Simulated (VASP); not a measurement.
# LiPb (Pm-3m) in VASP: further runs, part 2 of 2

VASP 6.6.1. Earlier steps stand in the parts before.

### 3 Single point, LDA (volume scaled by 1.02)

The input, INCAR:

```
SYSTEM = LiPb
  PREC = Accurate
  ENCUT = 520
  EDIFF = 1E-6
  ISMEAR = -1
  SIGMA = 0.03
  LREAL = .FALSE.
  LASPH = .TRUE.
  NELM = 100
  ALGO = Normal
  ISIF = 2
  LWAVE = .FALSE.
  LCHARG = .FALSE.
  GGA = CA
  NBANDS = 16
```

The input, KPOINTS:

```
regular mesh
0
G
  10 10 10
  0 0 0
```

The input, POSCAR:

```
LiPb
1.0
    3.5453251831      0.0000000000      0.0000000000
    0.0000000000      3.5453251831      0.0000000000
    0.0000000000      0.0000000000      3.5453251831
Li Pb
1 1
Direct
    0.5000000000      0.5000000000      0.5000000000
    0.0000000000      0.0000000000      0.0000000000
```

Potentials or basis: VASP PAW LDA potentials, release 64 (Li_sv, Pb_d).

Started as:

```sh
$ cat potpaw_LDA.64/Li_sv/POTCAR potpaw_LDA.64/Pb_d/POTCAR > POTCAR
$ mpirun -np 1 vasp_std > vasp.out
```

OUTCAR:

```text
SYSTEM = LiPb
   PREC = Accurate
   ENCUT = 520
   EDIFF = 1E-6
   ISMEAR = -1
   LREAL = .FALSE.
   LASPH = .TRUE.
   NELM = 100
   ISIF = 2
   GGA = CA

 ion  position               nearest neighbor table
   1  0.500  0.500  0.500-   2 3.07   2 3.07   2 3.07   2 3.07   2 3.07   2 3.07   2 3.07   2 3.07

   2  0.000  0.000  0.000-   1 3.07   1 3.07   1 3.07   1 3.07   1 3.07   1 3.07   1 3.07   1 3.07

  LATTYP: Found a simple cubic cell.
 ALAT       =     3.5453251831

  Lattice vectors:

 A1 = (   3.5453251831,   0.0000000000,   0.0000000000)
 A2 = (   0.0000000000,   3.5453251831,   0.0000000000)
 A3 = (   0.0000000000,   0.0000000000,   3.5453251831)

Analysis of symmetry for initial positions (statically):
=====================================================================
 Subroutine PRICEL returns:
 Original cell was already a primitive cell.

 Routine SETGRP: Setting up the symmetry group for a
 simple cubic supercell.

 Subroutine GETGRP returns: Found 48 space group operations
 (whereof 48 operations were pure point group operations)
 out of a pool of 48 trial point group operations.

The static configuration has the point symmetry O_h .

Analysis of symmetry for dynamics (positions and initial velocities):
=====================================================================
 Subroutine PRICEL returns:
 Original cell was already a primitive cell.

 Routine SETGRP: Setting up the symmetry group for a
 simple cubic supercell.

 Subroutine GETGRP returns: Found 48 space group operations
 (whereof 48 operations were pure point group operations)
 out of a pool of 48 trial point group operations.

The dynamic configuration has the point symmetry O_h .

 Subroutine INISYM returns: Found 48 space group operations
 (whereof 48 operations are pure point group operations),
 and found     1 'primitive' translations

[... 108 lines left out ...]
   EFERMI =   0.00;   METHOD = LEGACY
   ISMEAR =    -1;   SIGMA  =   0.03  broadening in eV -4-tet -1-fermi 0-gaus
   EFERMI_NEDOS =   21; number of points for ismear=-14 and -15
   IALGO  =     38    algorithm
   IMIX   =      4    mixing-type and parameters
     AMIX     =   0.40;   BMIX     =  1.00
     AMIX_MAG =   1.60;   BMIX_MAG =  1.00
  volume/ion in A,a.u.               =      22.28       150.36
  Fermi-wavevector in a.u.,A,eV,Ry     =   1.187322  2.243713 19.180579  1.409733
  Thomas-Fermi vector in A             =   2.323475
   LORBIT       =      0    0 simple, 1 ext, 2 COOP (PROOUT), +10 PAW based schemes
   GGA     = CA    functional components
   LHFCALC =     F    Hartree Fock is set to
   AEXX    =    0.0000 exact exchange contribution
   IVDW    =     0    specifies the selected vdW correction
   LEPSILON=     F    determine dielectric tensor
   LRPA    =     F    only Hartree local field effects (RPA)
 non-spin polarized calculation
  energy-cutoff  :      520.00
  volume of cell :       44.56
 maximum number of plane-waves:      1222
 NGX is ok and might be reduce to    28
   NGX = 13   NGY = 13   NGZ = 13

 number of electron      17.0000013 magnetization

 Free energy of the ion-electron system (eV)
  ---------------------------------------------------
  ext. energy  EPLUGINS =         0.00000000
  ---------------------------------------------------
  free energy    TOTEN  =        -6.94537941 eV

  energy without entropy =       -6.94357926  energy(sigma->0) =       -6.94447934

 E-fermi :   5.2529     XC(G=0):  -9.6667

 val. band max:        5.2485883816   @ k =   0.5000   0.3000   0.3000
 cond. band min:       5.3287819035   @ k =   0.2000   0.2000   0.1000
 fundamental gap:      0.0801935219
 Fermi energy:         5.2528928712

 k-point     1 :       0.0000    0.0000    0.0000
  band No.  band energies     occupation
      1     -40.4159      2.00000
      2     -11.5313      2.00000
      3     -11.5313      2.00000
      4     -11.2894      2.00000
      5     -11.2894      2.00000
      6     -11.2894      2.00000
[... 433 lines left out ...]
      3     -11.3754      2.00000
      4     -11.3475      2.00000
      5     -11.3473      2.00000
      6     -11.2994      2.00000
[... 8 lines left out ...]
     15      15.8737      0.00000
     16      17.9406      0.00000

 [... further k-points ...]
[... 5 lines left out ...]
  --------------------------------------------------------------------------------------
  -------------------------------------------------------------------------------------
  Total       -0.7256251     -0.7256251     -0.7256251      0.0000000      0.0000000     -0.0000000
  in kB      -26.0888322    -26.0888322    -26.0888322      0.0000000      0.0000000     -0.0000000
  external PRESSURE =     -26.0888322 kB  Pullay stress =       0.0000000 kB

 VOLUME and BASIS-vectors are now :
 -----------------------------------------------------------------------------
  energy-cutoff  :      520.00
  volume of cell :       44.56
      direct lattice vectors                 reciprocal lattice vectors
     3.545325183  0.000000000  0.000000000     0.282061574  0.000000000  0.000000000
     0.000000000  3.545325183  0.000000000     0.000000000  0.282061574  0.000000000
     0.000000000  0.000000000  3.545325183     0.000000000  0.000000000  0.282061574

 POSITION                                       TOTAL-FORCE (eV/Angst)
 -----------------------------------------------------------------------------------
      1.77266      1.77266      1.77266         0.000000      0.000000      0.000000
      0.00000      0.00000      0.00000         0.000000      0.000000      0.000000
 -----------------------------------------------------------------------------------
    total drift:                                0.000000      0.000000      0.000000

  FREE ENERGIE OF THE ION-ELECTRON SYSTEM (eV)
  ---------------------------------------------------
  free  energy   TOTEN  =        -6.9453794144 eV

  energy  without entropy=       -6.9435792602  energy(sigma->0) =       -6.94447934
```

OSZICAR:

```text
N       E                     dE             d eps       ncg     rms          rms(c)
DAV:   1     0.129057955642E+03    0.12906E+03   -0.77308E+03  1800   0.114E+03
DAV:   2     0.214909561692E+01   -0.12691E+03   -0.12215E+03  1896   0.302E+02
DAV:   3    -0.681536208879E+01   -0.89645E+01   -0.88648E+01  3416   0.715E+01
DAV:   4    -0.699628212449E+01   -0.18092E+00   -0.18059E+00  2112   0.850E+00
DAV:   5    -0.700420987681E+01   -0.79278E-02   -0.79257E-02  2912   0.174E+00    0.119E+00
DAV:   6    -0.695737439822E+01    0.46835E-01   -0.58647E-02  2288   0.368E+00    0.561E-01
DAV:   7    -0.694642366729E+01    0.10951E-01   -0.20441E-02  2528   0.187E+00    0.159E-01
DAV:   8    -0.694537237218E+01    0.10513E-02   -0.14659E-03  2608   0.516E-01    0.156E-02
DAV:   9    -0.694537966783E+01   -0.72956E-05   -0.12911E-04  2544   0.107E-01    0.137E-02
DAV:  10    -0.694537941441E+01    0.25341E-06   -0.30972E-06  2400   0.185E-02
   1 F= -.69453794E+01 E0= -.69444793E+01  d E =-.180015E-02
```

stdout:

```text
POSCAR found type information on POSCAR LiPb
 POSCAR found :  2 types and       2 ions
 scaLAPACK will be used
 LDA part: xc-table for (Slater(with rela. corr.)+CA(PZ))
 , standard interpolation
 POSCAR, INCAR and KPOINTS ok, starting setup
 FFT: planning ... GRIDC
 FFT: planning ... GRID_SOFT
 FFT: planning ... GRID
 WAVECAR not read
 entering main loop
```

It took 15 s on 1 thread of AMD EPYC 9R45 (Zen 5), shared host; peak memory 0.13 GiB.

What came out:

```yaml
Free_energy: -6.9454 eV
Band_gap_on_the_k_mesh: none (metal or under the smearing width)
```

Caveat: the cutoff is under 1.25 times the usual one of these potentials, so pressure, stress and relaxed cells hold a basis-set (Pulay) error.

### 4 Single point, LDA (volume scaled by 1.04)

The input, INCAR:

```
  ALGO = Normal
  EDIFF = 1E-6
  ENCUT = 520
  ISIF = 2
  ISMEAR = -1
  LASPH = T
  LCHARG = F
  LREAL = F
  LWAVE = F
  NBANDS = 16
  NELM = 60
  PREC = Accurate
  SIGMA = 0.03
```

The input, KPOINTS:

```
k-points
0
Gamma
  10 10 10
```

The input, POSCAR:

```
LiPb
1.0
    3.5683474202      0.0000000000      0.0000000000
    0.0000000000      3.5683474202      0.0000000000
    0.0000000000      0.0000000000      3.5683474202
Li Pb
1 1
Direct
    0.5000000000      0.5000000000      0.5000000000
    0.0000000000      0.0000000000      0.0000000000
```

Started as:

```sh
$ cat potpaw_LDA.64/Li_sv/POTCAR potpaw_LDA.64/Pb_d/POTCAR > POTCAR
$ mpirun -np 1 vasp_std > vasp.out
```

Run time: 15 s. Hardware: 1 thread of AMD EPYC 9R45 (Zen 5), shared host; peak memory 0.13 GiB.

Results (log left out):

- Free energy: -6.9299 eV
- Band gap on the k mesh: none (metal or under the smearing width)

Levels at points of the mesh, in eV from the Fermi level:
```csv
k point,band 5,band 6,band 7,band 8,band 9,band 10,band 11,band 12,band 13,band 14
"(0.00, 0.00, 0.00)",-16.53,-16.53,-10.32,2.27,2.27,2.27,5.34,6.53,6.53,12.39
"(0.50, 0.00, 0.00)",-16.55,-16.52,-8.88,-3.78,4.50,4.50,5.85,7.23,7.23,8.32
"(0.50, 0.50, 0.00)",-16.59,-16.41,-7.28,-2.61,-2.61,2.37,6.24,8.29,8.86,8.86
"(0.50, 0.50, 0.50)",-16.40,-16.40,-5.82,-0.51,-0.51,-0.51,2.60,2.60,2.60,6.21
```

Caveat: the cutoff is under 1.25 times the usual one of these potentials, so pressure, stress and relaxed cells hold a basis-set (Pulay) error.

### 5 The runs side by side

```csv
cell,gap on the mesh (eV)
volume scaled by 1.01,none
volume scaled by 1.02,none
volume scaled by 1.04,none
```

Alike in all rows: task single point; level LDA; potentials or basis VASP PAW LDA potentials, release 64 (Li_sv, Pb_d); no spin polarisation; k mesh 10 × 10 × 10; cutoff (eV) 520; smearing fermi-dirac 0.03 eV.

Caveats: the cutoff is under 1.25 times the usual one of these potentials, so pressure, stress and relaxed cells hold a basis-set (Pulay) error.

Absolute energies hang on the potentials; compare differences alone.
